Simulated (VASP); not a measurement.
# ScAs (Fm-3m) in VASP: single point with r2SCAN

Aim: the single point of ScAs with r2SCAN.

Everything below comes from runs of VASP 6.6.1. Logs are shortened: lines on timing, memory, paths and dates and some standing lists are left out, and cuts for length are marked.

## 1. The crystal as given

Symmetry: Fm-3m, No. 225, cubic system. Conventional cell: a = 5.487 Å, b = 5.487 Å, c = 5.487 Å, α = 90.00°, β = 90.00°, γ = 90.00°. Sc (site symmetry m-3m) has 6 As at 2.74 Å as nearest neighbours. As (site symmetry m-3m) is surrounded by 6 Sc at 2.74 Å.

## 2. Single point, r2SCAN

File POSCAR:

```
ScAs
1.0
    0.0000000000      2.7435000000      2.7435000000
    2.7435000000      0.0000000000      2.7435000000
    2.7435000000      2.7435000000      0.0000000000
Sc As
1 1
Direct
    0.0000000000      0.0000000000      0.0000000000
    0.5000000000      0.5000000000      0.5000000000
```

File INCAR.step1:

```
SYSTEM = ScAs
ALGO     = Normal         ! electronic algorithm
EDIFF    = 1E-4           ! SCF threshold, eV
ENCUT    = 520            ! plane-wave cutoff, eV
GGA      = PE             ! functional
ISMEAR   = 0              ! smearing method
LASPH    = .True.         ! aspherical terms in the spheres
LCHARG   = .False.        ! write CHGCAR
LREAL    = .False.        ! projectors in reciprocal space
LWAVE    = .True.         ! write WAVECAR
NBANDS   = 15             ! bands
NELM     = 100            ! most SCF steps
PREC     = Accurate       ! precision mode
SIGMA    = 0.15           ! smearing width, eV
```

File INCAR.step2:

```
SYSTEM = ScAs
ALGO     = Normal         ! electronic algorithm
EDIFF    = 1E-6           ! SCF threshold, eV
ENCUT    = 520            ! plane-wave cutoff, eV
ISIF     = 2              ! what is computed and relaxed
ISMEAR   = 0              ! smearing method
ISTART   = 1            
LASPH    = .True.         ! aspherical terms in the spheres
LCHARG   = .False.        ! write CHGCAR
LMIXTAU  = .True.       
LREAL    = .False.        ! projectors in reciprocal space
LWAVE    = .False.        ! write WAVECAR
METAGGA  = R2SCAN         ! meta-GGA
NBANDS   = 15             ! bands
NELM     = 100            ! most SCF steps
PREC     = Accurate       ! precision mode
SIGMA    = 0.15           ! smearing width, eV
```

File KPOINTS:

```
k-points
0
Gamma
  16 16 16
  0 0 0
```

Potentials or basis: VASP PAW PBE potentials, release 64 (Sc_sv, As).

Command:

```
> cat potpaw_PBE.64/Sc_sv/POTCAR potpaw_PBE.64/As/POTCAR > POTCAR
> cp INCAR.step1 INCAR
> mpirun -np 1 vasp_std > vasp.out
> cp INCAR.step2 INCAR
> mpirun -np 1 vasp_std > vasp.out
```

OUTCAR:

```text
SYSTEM = ScAs
   EDIFF = 1E-6
   ENCUT = 520
   ISIF = 2
   ISMEAR = 0
   ISTART = 1
   LASPH = .True.
   LREAL = .False.
   METAGGA = R2SCAN
   NELM = 100
   PREC = Accurate

 ion  position               nearest neighbor table
   1  0.000  0.000  0.000-   2 2.74   2 2.74   2 2.74   2 2.74   2 2.74   2 2.74
   2  0.500  0.500  0.500-   1 2.74   1 2.74   1 2.74   1 2.74   1 2.74   1 2.74

  LATTYP: Found a face centered cubic cell.
 ALAT       =     5.4870000000

  Lattice vectors:

 A1 = (   0.0000000000,   2.7435000000,   2.7435000000)
 A2 = (   2.7435000000,   0.0000000000,   2.7435000000)
 A3 = (   2.7435000000,   2.7435000000,   0.0000000000)

Analysis of symmetry for initial positions (statically):
=====================================================================
 Subroutine PRICEL returns:
 Original cell was already a primitive cell.

 Routine SETGRP: Setting up the symmetry group for a
 face centered cubic supercell.

 Subroutine GETGRP returns: Found 48 space group operations
 (whereof 48 operations were pure point group operations)
 out of a pool of 48 trial point group operations.

The static configuration has the point symmetry O_h .

Analysis of symmetry for dynamics (positions and initial velocities):
=====================================================================
 Subroutine PRICEL returns:
 Original cell was already a primitive cell.

 Routine SETGRP: Setting up the symmetry group for a
 face centered cubic supercell.

 Subroutine GETGRP returns: Found 48 space group operations
 (whereof 48 operations were pure point group operations)
 out of a pool of 48 trial point group operations.

The dynamic configuration has the point symmetry O_h .

 Subroutine INISYM returns: Found 48 space group operations
 (whereof 48 operations are pure point group operations),
 and found     1 'primitive' translations

----------------------------------------------------------------------------------------

                                     Primitive cell

  volume of cell :      41.2995

  direct lattice vectors                    reciprocal lattice vectors
     0.000000000  2.743500000  2.743500000    -0.182248952  0.182248952  0.182248952
     2.743500000  0.000000000  2.743500000     0.182248952 -0.182248952  0.182248952
     2.743500000  2.743500000  0.000000000     0.182248952  0.182248952 -0.182248952

  length of vectors
     3.879894908  3.879894908  3.879894908     0.315664445  0.315664445  0.315664445

  position of ions in fractional coordinates (direct lattice)
     0.000000000  0.000000000  0.000000000
     0.500000000  0.500000000  0.500000000

  ion indices of the primitive-cell ions
   primitive index   ion index
                 1           1
                 2           2

----------------------------------------------------------------------------------------

 KPOINTS: k-points

Automatic generation of k-mesh.
 Grid dimensions read from file:
 generate k-points for:   16   16   16

 Generating k-lattice:

  Cartesian coordinates                     Fractional coordinates (reciprocal lattice)
    -0.011390560  0.011390560  0.011390560     0.062500000  0.000000000  0.000000000
     0.011390560 -0.011390560  0.011390560     0.000000000  0.062500000  0.000000000
     0.011390560  0.011390560 -0.011390560     0.000000000  0.000000000  0.062500000

  Length of vectors
     0.019729028  0.019729028  0.019729028

  Shift w.r.t. Gamma in fractional coordinates (k-lattice)
     0.000000000  0.000000000  0.000000000

 Subroutine IBZKPT returns following result:
 ===========================================

 Found    145 irreducible k-points:

 Following reciprocal coordinates:
            Coordinates               Weight
  0.000000  0.000000  0.000000      1.000000
  0.062500  0.000000  0.000000      8.000000
  0.125000  0.000000  0.000000      8.000000
  0.187500  0.000000  0.000000      8.000000
  0.250000  0.000000  0.000000      8.000000
  0.312500  0.000000  0.000000      8.000000
[... 16 lines left out ...]
 -0.125000  0.062500  0.000000     24.000000
 -0.062500  0.062500  0.000000     12.000000
 [... further k-points ...]
   k-points           NKPTS =    145   k-points in BZ     NKDIM =    145   number of bands    NBANDS=     15
   number of dos      NEDOS =    301   number of ions     NIONS =      2
   total plane-waves  NPLWV =  27000
   dimension x,y,z NGX =    30 NGY =   30 NGZ =   30
   dimension x,y,z NGXF=    60 NGYF=   60 NGZF=   60
   ions per type =               1   1
   NGX,Y,Z   is equivalent  to a cutoff of  12.85, 12.85, 12.85 a.u.
   NGXF,Y,Z  is equivalent  to a cutoff of  25.71, 25.71, 25.71 a.u.
 SYSTEM =  ScAs
   PREC   = accura    normal or accurate (medium, high low for compatibility)
   ISTART =      1    job   : 0-new  1-cont  2-samecut
   ICHARG =      0    charge: 1-file 2-atom 10-const
   ISPIN  =      1    spin polarized calculation?
   LNONCOLLINEAR =      F non collinear calculations
   LSORBIT =      F    spin-orbit coupling
   LASPH  =      T    aspherical Exc in radial PAW
   ENCUT  =  520.0 eV  38.22 Ry    6.18 a.u.   7.21  7.21  7.21*2*pi/ulx,y,z
   NELM   =    100;   NELMIN=  2; NELMDL=  0     # of ELM steps
   EDIFF  = 0.1E-05   stopping-criterion for ELM
   LREAL  =      F    real-space projection
   EDIFFG = 0.1E-04   stopping-criterion for IOM
   NSW    =      0    number of steps for IOM
   IBRION =     -1    ionic relax: 0-MD 1-quasi-New 2-CG
   NFREE  =      0    steps in history (QN), initial steepest desc. (CG)
   ISIF   =      2    stress and relaxation
   ISYM   =      2    0-nonsym 1-usesym 2-fastsym
   POTIM  = 0.5000    time-step for ionic-motion
   TEBEG  =    0.0;   TEEND  =   0.0 temperature during run
   PSTRESS=    0.0 pullay stress
   NELECT =      16.0000    total number of electrons
   NUPDOWN=      -1.0000    fix difference up-down
   EMIN   =  10.00;   EMAX   =-10.00  energy-range for DOS
   EFERMI =   0.00;   METHOD = LEGACY
   ISMEAR =     0;   SIGMA  =   0.15  broadening in eV -4-tet -1-fermi 0-gaus
   EFERMI_NEDOS =   21; number of points for ismear=-14 and -15
   IALGO  =     38    algorithm
   IMIX   =      4    mixing-type and parameters
     AMIX     =   0.40;   BMIX     =  1.00
     AMIX_MAG =   1.60;   BMIX_MAG =  1.00
  volume/ion in A,a.u.               =      20.65       139.35
  Fermi-wavevector in a.u.,A,eV,Ry     =   1.193438  2.255271 19.378700  1.424294
  Thomas-Fermi vector in A             =   2.329452
   LORBIT       =      0    0 simple, 1 ext, 2 COOP (PROOUT), +10 PAW based schemes
   METAGGA = R2SCAN    functional components
   LHFCALC =     F    Hartree Fock is set to
   AEXX    =    0.0000 exact exchange contribution
   IVDW    =     0    specifies the selected vdW correction
   LEPSILON=     F    determine dielectric tensor
   LRPA    =     F    only Hartree local field effects (RPA)
 non-spin polarized calculation
 Gauss-broadening in eV      SIGMA  =   0.15
  energy-cutoff  :      520.00
  volume of cell :       41.30
 maximum number of plane-waves:      1139
 NGX is ok and might be reduce to    30
   NGX = 15   NGY = 15   NGZ = 15

 number of electron      15.9999998 magnetization

 Free energy of the ion-electron system (eV)
  ---------------------------------------------------
  ext. energy  EPLUGINS =         0.00000000
  ---------------------------------------------------
  free energy    TOTEN  =       -29.27729907 eV

  energy without entropy =      -29.27482091  energy(sigma->0) =      -29.27605999

 E-fermi :   4.8673     XC(G=0): -10.8675

 val. band max:        4.8578181793   @ k =   0.4375   0.3750   0.0000
 cond. band min:       4.8801652988   @ k =   0.3125   0.3125   0.0000
 fundamental gap:      0.0223471195
 Fermi energy:         4.8673275853

 k-point     1 :       0.0000    0.0000    0.0000
  band No.  band energies     occupation
      1     -46.9769      2.00000
      2     -24.6026      2.00000
      3     -24.6026      2.00000
      4     -24.6025      2.00000
      5      -7.3394      2.00000
      6       5.6152      0.00000
      7       5.6152      0.00000
      8       5.6152      0.00000
      9       6.0104      0.00000
     10       6.0104      0.00000
     11       6.0104      0.00000
     12       6.2962      0.00000
     13       6.2963      0.00000
     14      10.4406      0.00000
     15      14.5936      0.00000

 k-point     2 :       0.0625    0.0000    0.0000
  band No.  band energies     occupation
      1     -46.9766      2.00000
      2     -24.6061      2.00000
      3     -24.6028      2.00000
      4     -24.6028      2.00000
      5      -7.2910      2.00000
      6       5.0092      0.18098
      7       5.1596      0.00586
      8       5.1596      0.00586
      9       6.0925      0.00000
     10       6.0925      0.00000
     11       6.3401      0.00000
     12       6.7656      0.00000
     13       6.7656      0.00000
     14      10.7207      0.00000
     15      14.5006      0.00000

 k-point     3 :       0.1250    0.0000    0.0000
  band No.  band energies     occupation
      1     -46.9759      2.00000
      2     -24.6162      2.00000
      3     -24.6035      2.00000
      4     -24.6035      2.00000
      5      -7.1489      2.00000
      6       4.0657      2.00000
      7       4.5577      1.99649
      8       4.5577      1.99649
      9       6.2238      0.00000
     10       6.2238      0.00000
     11       6.6022      0.00000
     12       7.5161      0.00000
     13       7.5161      0.00000
     14      11.3657      0.00000
     15      14.2449      0.00000

 k-point     4 :       0.1875    0.0000    0.0000
  band No.  band energies     occupation
      1     -46.9747      2.00000
      2     -24.6313      2.00000
      3     -24.6046      2.00000
      4     -24.6046      2.00000
      5      -6.9222      2.00000
      6       3.0542      2.00000
      7       4.0156      2.00000
      8       4.0156      2.00000
      9       6.4250      0.00000
     10       6.4250      0.00000
     11       6.7823      0.00000
     12       8.2986      0.00000
     13       8.2986      0.00000
     14      11.8489      0.00000
     15      14.1701      0.00000
[... 307 lines left out ...]
 k-point    22 :      -0.1875    0.0625    0.0000
  band No.  band energies     occupation
      1     -46.9741      2.00000
      2     -24.6376      2.00000
      3     -24.6089      2.00000
      4     -24.6036      2.00000
      5      -6.7956      2.00000
      6       2.6380      2.00000
      7       3.7206      2.00000
      8       3.8654      2.00000
      9       6.4189      0.00000
     10       6.5916      0.00000
     11       7.0059      0.00000
     12       8.0966      0.00000
     13       9.0036      0.00000
     14      12.0041      0.00000
     15      14.1602      0.00000

 k-point    23 :      -0.1250    0.0625    0.0000
  band No.  band energies     occupation
      1     -46.9753      2.00000
      2     -24.6220      2.00000
      3     -24.6070      2.00000
      4     -24.6027      2.00000
      5      -7.0428      2.00000
      6       3.5601      2.00000
      7       4.1879      2.00000
      8       4.3793      2.00000
      9       6.2146      0.00000
     10       6.4179      0.00000
     11       6.8367      0.00000
     12       7.4006      0.00000
     13       8.2066      0.00000
     14      11.7723      0.00000
     15      14.1119      0.00000

 k-point    24 :      -0.0625    0.0625    0.0000
  band No.  band energies     occupation
      1     -46.9762      2.00000
      2     -24.6110      2.00000
      3     -24.6049      2.00000
      4     -24.6024      2.00000
      5      -7.2119      2.00000
      6       4.4055      1.99999
      7       4.7036      1.87741
      8       4.8956      0.79017
      9       6.0885      0.00000
     10       6.2842      0.00000
     11       6.6157      0.00000
     12       6.8518      0.00000
     13       7.4326      0.00000
     14      11.1373      0.00000
     15      14.3618      0.00000

 [... further k-points ...]

------------------------ aborting loop because EDIFF is reached ----------------------------------------

  FORCE on cell =-STRESS in cart. coord.  units (eV):
  Direction    XX          YY          ZZ          XY          YZ          ZX
  --------------------------------------------------------------------------------------
  -------------------------------------------------------------------------------------
  Total       -0.0569791     -0.0569791     -0.0569791      0.0000000      0.0000000     -0.0000000
  in kB       -2.2104514     -2.2104514     -2.2104514      0.0000000      0.0000000     -0.0000000
  external PRESSURE =      -2.2104514 kB  Pullay stress =       0.0000000 kB

 VOLUME and BASIS-vectors are now :
 -----------------------------------------------------------------------------
  energy-cutoff  :      520.00
  volume of cell :       41.30
      direct lattice vectors                 reciprocal lattice vectors
     0.000000000  2.743500000  2.743500000    -0.182248952  0.182248952  0.182248952
     2.743500000  0.000000000  2.743500000     0.182248952 -0.182248952  0.182248952
     2.743500000  2.743500000  0.000000000     0.182248952  0.182248952 -0.182248952

 POSITION                                       TOTAL-FORCE (eV/Angst)
 -----------------------------------------------------------------------------------
      0.00000      0.00000      0.00000        -0.000000     -0.000000     -0.000000
      2.74350      2.74350      2.74350         0.000000      0.000000      0.000000
 -----------------------------------------------------------------------------------
    total drift:                               -0.000000      0.000000      0.000000

  FREE ENERGIE OF THE ION-ELECTRON SYSTEM (eV)
  ---------------------------------------------------
  free  energy   TOTEN  =       -29.2772990719 eV

  energy  without entropy=      -29.2748209130  energy(sigma->0) =      -29.27605999
```

It took 11 min on 1 thread of Intel Xeon Platinum 8175M at 2.50GHz (Skylake/Cascade Lake), shared host; peak memory 0.24 GiB.

What came out:

| Property | Result |
| --- | --- |
| Free energy | -29.2773 eV |
| Pressure | -0.2 GPa |
| Band gap on the k mesh | none (metal or under the smearing width) |

Caveat: the PAW data sets were made with another functional, which shifts forces and pressure a little.
